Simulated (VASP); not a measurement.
# DySb (Fm-3m) in VASP: notebook

The runs below take DySb through electric field gradients, with PBEsol, LDA.

Everything below comes from runs of VASP 6.6.1. Logs are shortened: lines on timing, memory, paths and dates and some standing lists are left out, and cuts for length are marked.

### Step 1. The cell of the first run

It takes space group Fm-3m (No. 225, cubic). The conventional cell has a = 6.153 Å, b = 6.153 Å, c = 6.153 Å, α = 90.00°, β = 90.00°, γ = 90.00°. Within 4.0 Å of Dy (site symmetry m-3m) lie 6 Sb at 3.08 Å. Sb (site symmetry m-3m) has 6 Dy at 3.08 Å within 4.0 Å.

### Step 2. Electric field gradients, PBEsol, collinear spin, ferromagnetic start

INCAR

```
SYSTEM = DySb
ALGO = Normal
EDIFF = 1E-8
ENCUT = 520
GGA = PS
ISIF = 2
ISMEAR = -1
ISPIN = 2
LASPH = .True.
LCHARG = .False.
LEFG = .True.
LMAXMIX = 6
LORBIT = 11
LREAL = .False.
LWAVE = .False.
MAGMOM = 5 0
NBANDS = 24
NELM = 150
PREC = Accurate
SIGMA = 0.05
```

KPOINTS

```
k-points
0
Gamma
  12 12 12
  0 0 0
```

POSCAR

```
DySb
1.0
    0.0000000000      3.0765000000      3.0765000000
    3.0765000000      0.0000000000      3.0765000000
    3.0765000000      3.0765000000      0.0000000000
Dy Sb
1 1
Direct
    0.0000000000      0.0000000000      0.0000000000
    0.5000000000      0.5000000000      0.5000000000
```

Potentials or basis: VASP PAW PBE potentials, release 64 (Dy, Sb).

Started as:

```bash
$ cat potpaw_PBE.64/Dy/POTCAR potpaw_PBE.64/Sb/POTCAR > POTCAR
$ mpirun -np 1 vasp_std > vasp.out
```

OUTCAR:

```text
SYSTEM = DySb
   EDIFF = 1E-8
   ENCUT = 520
   GGA = PS
   ISIF = 2
   ISMEAR = -1
   ISPIN = 2
   LASPH = .True.
   LORBIT = 11
   LREAL = .False.
   NELM = 150
   PREC = Accurate

 ion  position               nearest neighbor table
   1  0.000  0.000  0.000-   2 3.08   2 3.08   2 3.08   2 3.08   2 3.08   2 3.08
   2  0.500  0.500  0.500-   1 3.08   1 3.08   1 3.08   1 3.08   1 3.08   1 3.08

  LATTYP: Found a face centered cubic cell.
 ALAT       =     6.1530000000

  Lattice vectors:

 A1 = (   0.0000000000,   3.0765000000,   3.0765000000)
 A2 = (   3.0765000000,   0.0000000000,   3.0765000000)
 A3 = (   3.0765000000,   3.0765000000,   0.0000000000)

Analysis of symmetry for initial positions (statically):
=====================================================================
 Subroutine PRICEL returns:
 Original cell was already a primitive cell.

 Routine SETGRP: Setting up the symmetry group for a
 face centered cubic supercell.

 Subroutine GETGRP returns: Found 48 space group operations
 (whereof 48 operations were pure point group operations)
 out of a pool of 48 trial point group operations.

The static configuration has the point symmetry O_h .

Analysis of symmetry for dynamics (positions and initial velocities):
=====================================================================
 Subroutine PRICEL returns:
 Original cell was already a primitive cell.

 Routine SETGRP: Setting up the symmetry group for a
 face centered cubic supercell.

 Subroutine GETGRP returns: Found 48 space group operations
 (whereof 48 operations were pure point group operations)
 out of a pool of 48 trial point group operations.

The dynamic configuration has the point symmetry O_h .

Analysis of structural, dynamic, and magnetic symmetry:
=====================================================================
 Subroutine PRICEL returns:
 Original cell was already a primitive cell.

 Routine SETGRP: Setting up the symmetry group for a
 face centered cubic supercell.

 Subroutine GETGRP returns: Found 48 space group operations
 (whereof 48 operations were pure point group operations)
 out of a pool of 48 trial point group operations.

The overall configuration has the point symmetry O_h .

 Subroutine INISYM returns: Found 48 space group operations
 (whereof 48 operations are pure point group operations),
 and found     1 'primitive' translations

----------------------------------------------------------------------------------------

                                     Primitive cell

  volume of cell :      58.2372

  direct lattice vectors                    reciprocal lattice vectors
     0.000000000  3.076500000  3.076500000    -0.162522347  0.162522347  0.162522347
     3.076500000  0.000000000  3.076500000     0.162522347 -0.162522347  0.162522347
     3.076500000  3.076500000  0.000000000     0.162522347  0.162522347 -0.162522347

  length of vectors
     4.350828025  4.350828025  4.350828025     0.281496962  0.281496962  0.281496962

  position of ions in fractional coordinates (direct lattice)
     0.000000000  0.000000000  0.000000000
     0.500000000  0.500000000  0.500000000

  ion indices of the primitive-cell ions
   primitive index   ion index
                 1           1
                 2           2

----------------------------------------------------------------------------------------

 KPOINTS: k-points

Automatic generation of k-mesh.
 Grid dimensions read from file:
 generate k-points for:   12   12   12

 Generating k-lattice:

  Cartesian coordinates                     Fractional coordinates (reciprocal lattice)
    -0.013543529  0.013543529  0.013543529     0.083333333  0.000000000  0.000000000
     0.013543529 -0.013543529  0.013543529     0.000000000  0.083333333  0.000000000
     0.013543529  0.013543529 -0.013543529     0.000000000  0.000000000  0.083333333

  Length of vectors
     0.023458080  0.023458080  0.023458080

  Shift w.r.t. Gamma in fractional coordinates (k-lattice)
     0.000000000  0.000000000  0.000000000

 Subroutine IBZKPT returns following result:
 ===========================================

 Found     72 irreducible k-points:

 Following reciprocal coordinates:
            Coordinates               Weight
  0.000000  0.000000  0.000000      1.000000
  0.083333  0.000000  0.000000      8.000000
  0.166667  0.000000  0.000000      8.000000
  0.250000  0.000000  0.000000      8.000000
  0.333333  0.000000  0.000000      8.000000
  0.416667  0.000000  0.000000      8.000000
[... 16 lines left out ...]
  0.500000  0.166667  0.000000     24.000000
 -0.416667  0.166667  0.000000     24.000000
 [... further k-points ...]
   k-points           NKPTS =     72   k-points in BZ     NKDIM =     72   number of bands    NBANDS=     24
   number of dos      NEDOS =    301   number of ions     NIONS =      2
   total plane-waves  NPLWV =  32768
   dimension x,y,z NGX =    32 NGY =   32 NGZ =   32
   dimension x,y,z NGXF=    64 NGYF=   64 NGZF=   64
   ions per type =               1   1
   NGX,Y,Z   is equivalent  to a cutoff of  12.23, 12.23, 12.23 a.u.
   NGXF,Y,Z  is equivalent  to a cutoff of  24.45, 24.45, 24.45 a.u.
 SYSTEM =  DySb
   PREC   = accura    normal or accurate (medium, high low for compatibility)
   ISTART =      0    job   : 0-new  1-cont  2-samecut
   ICHARG =      2    charge: 1-file 2-atom 10-const
   ISPIN  =      2    spin polarized calculation?
   LNONCOLLINEAR =      F non collinear calculations
   LSORBIT =      F    spin-orbit coupling
   LASPH  =      T    aspherical Exc in radial PAW
   ENCUT  =  520.0 eV  38.22 Ry    6.18 a.u.   8.09  8.09  8.09*2*pi/ulx,y,z
   NELM   =    150;   NELMIN=  2; NELMDL= -5     # of ELM steps
   EDIFF  = 0.1E-07   stopping-criterion for ELM
   LREAL  =      F    real-space projection
   EDIFFG = 0.1E-06   stopping-criterion for IOM
   NSW    =      0    number of steps for IOM
   IBRION =     -1    ionic relax: 0-MD 1-quasi-New 2-CG
   NFREE  =      0    steps in history (QN), initial steepest desc. (CG)
   ISIF   =      2    stress and relaxation
   ISYM   =      2    0-nonsym 1-usesym 2-fastsym
   POTIM  = 0.5000    time-step for ionic-motion
   TEBEG  =    0.0;   TEEND  =   0.0 temperature during run
   PSTRESS=    0.0 pullay stress
   NELECT =      25.0000    total number of electrons
   NUPDOWN=      -1.0000    fix difference up-down
   EMIN   =  10.00;   EMAX   =-10.00  energy-range for DOS
   EFERMI =   0.00;   METHOD = LEGACY
   ISMEAR =    -1;   SIGMA  =   0.05  broadening in eV -4-tet -1-fermi 0-gaus
   EFERMI_NEDOS =   21; number of points for ismear=-14 and -15
   IALGO  =     38    algorithm
   IMIX   =      4    mixing-type and parameters
     AMIX     =   0.40;   BMIX     =  1.00
     AMIX_MAG =   1.60;   BMIX_MAG =  1.00
  volume/ion in A,a.u.               =      29.12       196.50
  Fermi-wavevector in a.u.,A,eV,Ry     =   1.234965  2.333745 20.750763  1.525138
  Thomas-Fermi vector in A             =   2.369634
   LORBIT       =     11    0 simple, 1 ext, 2 COOP (PROOUT), +10 PAW based schemes
   GGA     = PS    functional components
   LHFCALC =     F    Hartree Fock is set to
   AEXX    =    0.0000 exact exchange contribution
   IVDW    =     0    specifies the selected vdW correction
   LEPSILON=     F    determine dielectric tensor
   LRPA    =     F    only Hartree local field effects (RPA)
 spin polarized calculation
  energy-cutoff  :      520.00
  volume of cell :       58.24
 maximum number of plane-waves:      1592
   NGX = 17   NGY = 17   NGZ = 17

 number of electron      25.0000008 magnetization       4.7901510

 Free energy of the ion-electron system (eV)
  ---------------------------------------------------
  ext. energy  EPLUGINS =         0.00000000
  ---------------------------------------------------
  free energy    TOTEN  =       -14.85739944 eV

  energy without entropy =      -14.78104256  energy(sigma->0) =      -14.81922100

 E-fermi :   4.3528     XC(G=0): -10.1963

 val. band max:        4.3524436769   @ k =  -0.3333   0.2500   0.0833
 cond. band min:       4.3542649741   @ k =   0.5000   0.4167   0.0000
 fundamental gap:      0.0018212972
 Fermi energy:         4.3528297013

 spin component 1

 k-point     1 :       0.0000    0.0000    0.0000
  band No.  band energies     occupation
      1     -42.5228      1.00000
      2     -18.2586      1.00000
      3     -18.2586      1.00000
      4     -18.2586      1.00000
      5      -5.2062      1.00000
      6       0.6894      1.00000
[... 16 lines left out ...]
     23      16.8648      0.00000
     24      16.8648      0.00000

 k-point     2 :       0.0833    0.0000    0.0000
  band No.  band energies     occupation
      1     -42.5226      1.00000
      2     -18.2668      1.00000
      3     -18.2590      1.00000
      4     -18.2590      1.00000
      5      -5.1269      1.00000
      6       0.6869      1.00000
[... 586 lines left out ...]
 k-point    24 :      -0.4167    0.1667    0.0000
  band No.  band energies     occupation
      1     -42.5189      1.00000
      2     -18.3645      1.00000
      3     -18.2859      1.00000
      4     -18.2685      1.00000
      5      -3.6562      1.00000
      6       0.7328      1.00000
[... 16 lines left out ...]
     23      13.6266      0.00000
     24      14.3334      0.00000

 [... further k-points ...]

 spin component 2

 k-point     1 :       0.0000    0.0000    0.0000
  band No.  band energies     occupation
      1     -40.4336      1.00000
      2     -16.7671      1.00000
      3     -16.7671      1.00000
      4     -16.7671      1.00000
      5      -5.1561      1.00000
      6       4.3109      0.69826
[... 16 lines left out ...]
     23      17.2377      0.00000
     24      17.2377      0.00000

 k-point     2 :       0.0833    0.0000    0.0000
  band No.  band energies     occupation
      1     -40.4333      1.00000
      2     -16.7778      1.00000
      3     -16.7676      1.00000
      4     -16.7676      1.00000
      5      -5.0747      1.00000
      6       4.1675      0.97602
[... 586 lines left out ...]
 k-point    24 :      -0.4167    0.1667    0.0000
  band No.  band energies     occupation
      1     -40.4287      1.00000
      2     -16.9030      1.00000
      3     -16.8012      1.00000
      4     -16.7791      1.00000
      5      -3.5898      1.00000
      6       0.9553      1.00000
[... 16 lines left out ...]
     23      14.0184      0.00000
     24      14.6614      0.00000

 [... further k-points ...]

------------------------ aborting loop because EDIFF is reached ----------------------------------------

  FORCE on cell =-STRESS in cart. coord.  units (eV):
  Direction    XX          YY          ZZ          XY          YZ          ZX
  --------------------------------------------------------------------------------------
  -------------------------------------------------------------------------------------
  Total       -0.0457515     -0.0457515     -0.0457515      0.0000000     -0.0000000      0.0000000
  in kB       -1.2586803     -1.2586803     -1.2586803      0.0000000     -0.0000000      0.0000000
  external PRESSURE =      -1.2586803 kB  Pullay stress =       0.0000000 kB

 VOLUME and BASIS-vectors are now :
 -----------------------------------------------------------------------------
  energy-cutoff  :      520.00
  volume of cell :       58.24
      direct lattice vectors                 reciprocal lattice vectors
     0.000000000  3.076500000  3.076500000    -0.162522347  0.162522347  0.162522347
     3.076500000  0.000000000  3.076500000     0.162522347 -0.162522347  0.162522347
     3.076500000  3.076500000  0.000000000     0.162522347  0.162522347 -0.162522347

 POSITION                                       TOTAL-FORCE (eV/Angst)
 -----------------------------------------------------------------------------------
      0.00000      0.00000      0.00000         0.000000     -0.000000     -0.000000
      3.07650      3.07650      3.07650        -0.000000      0.000000      0.000000
 -----------------------------------------------------------------------------------
    total drift:                                0.000000     -0.000000     -0.000000

  FREE ENERGIE OF THE ION-ELECTRON SYSTEM (eV)
  ---------------------------------------------------
  free  energy   TOTEN  =       -14.8573994444 eV

  energy  without entropy=      -14.7810425626  energy(sigma->0) =      -14.81922100

 Electric field gradients (V/A^2)
---------------------------------------------------------------------
 ion       V_xx      V_yy      V_zz      V_xy      V_xz      V_yz
---------------------------------------------------------------------
   1      -0.000     0.000    -0.000    -0.004    -0.004    -0.004
   2      -0.000     0.000     0.000     0.000     0.000     0.000
---------------------------------------------------------------------

 Electric field gradients after diagonalization (V/A^2)
 (convention: |V_zz| > |V_xx| > |V_yy|)
----------------------------------------------------------------------
 ion       V_xx      V_yy      V_zz     asymmetry (V_yy - V_xx)/ V_zz
----------------------------------------------------------------------
   1       0.004     0.004    -0.007       0.000
   2      -0.000    -0.000     0.000       0.000
----------------------------------------------------------------------

           NMR quadrupolar parameters

 Cq : quadrupolar parameter    Cq=e*Q*V_zz/h
 eta: asymmetry parameters     (V_yy - V_xx)/ V_zz
 Q  : nuclear electric quadrupole moment in mb (millibarn)
----------------------------------------------------------------------
 ion       Cq(MHz)       eta       Q (mb)
----------------------------------------------------------------------
   1      -0.000       0.000       1.000
   2       0.000       0.000       1.000
----------------------------------------------------------------------

 total charge

# of ion       s       p       d       f       tot
--------------------------------------------------
    1        2.088   5.830   0.545   9.210  17.674
    2        1.126   1.435   0.013   0.000   2.574
--------------------------------------------------
tot          3.214   7.265   0.559   9.210  20.248

 magnetization (x)

# of ion       s       p       d       f       tot
--------------------------------------------------
    1        0.005  -0.052   0.050   4.673   4.676
    2       -0.003  -0.009   0.001   0.000  -0.011
--------------------------------------------------
tot          0.002  -0.061   0.051   4.673   4.664
```

It took 3.6 min on 1 thread of Intel Xeon 6975P-C (Granite Rapids), shared host; peak memory 0.34 GiB.

What came out:

```yaml
Free_energy: -14.8574 eV
Pressure: -0.1 GPa
Net_moment: 4.79 μB per cell
Site_moments: Dy +4.68; Sb -0.01 μB
Largest_electric_field_gradient_by_atom: zero within the noise of the run
Valence_electrons_inside_the_program's_atomic_spheres: Dy 17.67; Sb 2.57
```

Levels at points of the mesh, in eV from the Fermi level:
Spin up:
| k point | band 13 | band 14 | band 15 | band 16 | band 17 | band 18 |
| --- | --- | --- | --- | --- | --- | --- |
| (0.00, 0.00, 0.00) | 1.41 | 1.41 | 1.41 | 1.73 | 1.73 | 1.73 |
| (0.50, 0.00, 0.00) | -2.93 | -1.34 | -1.34 | 3.83 | 3.83 | 3.94 |
| (0.50, 0.50, 0.00) | -2.36 | -0.08 | -0.08 | 0.02 | 3.18 | 3.41 |
Spin down:
```tsv
k point	band 8	band 9	band 10	band 11	band 12	band 13
(0.00, 0.00, 0.00)	-0.04	0.01	0.01	0.01	0.72	1.93
(0.50, 0.00, 0.00)	-1.20	-0.11	-0.11	-0.04	0.46	0.51
(0.50, 0.50, 0.00)	-0.58	-0.10	0.18	0.18	0.26	0.49
```

Caveat: the magnetic or orbital state may not be the lowest; the PAW data sets were made with another functional, which shifts forces and pressure a little; spin-orbit coupling is left out, which moves the levels of the heavy elements; semilocal functionals describe open f shells poorly, which spoils levels, moments and volumes. The state reached can hang on the start; a lower one may exist.

(Part 1 of 2 ends here.)
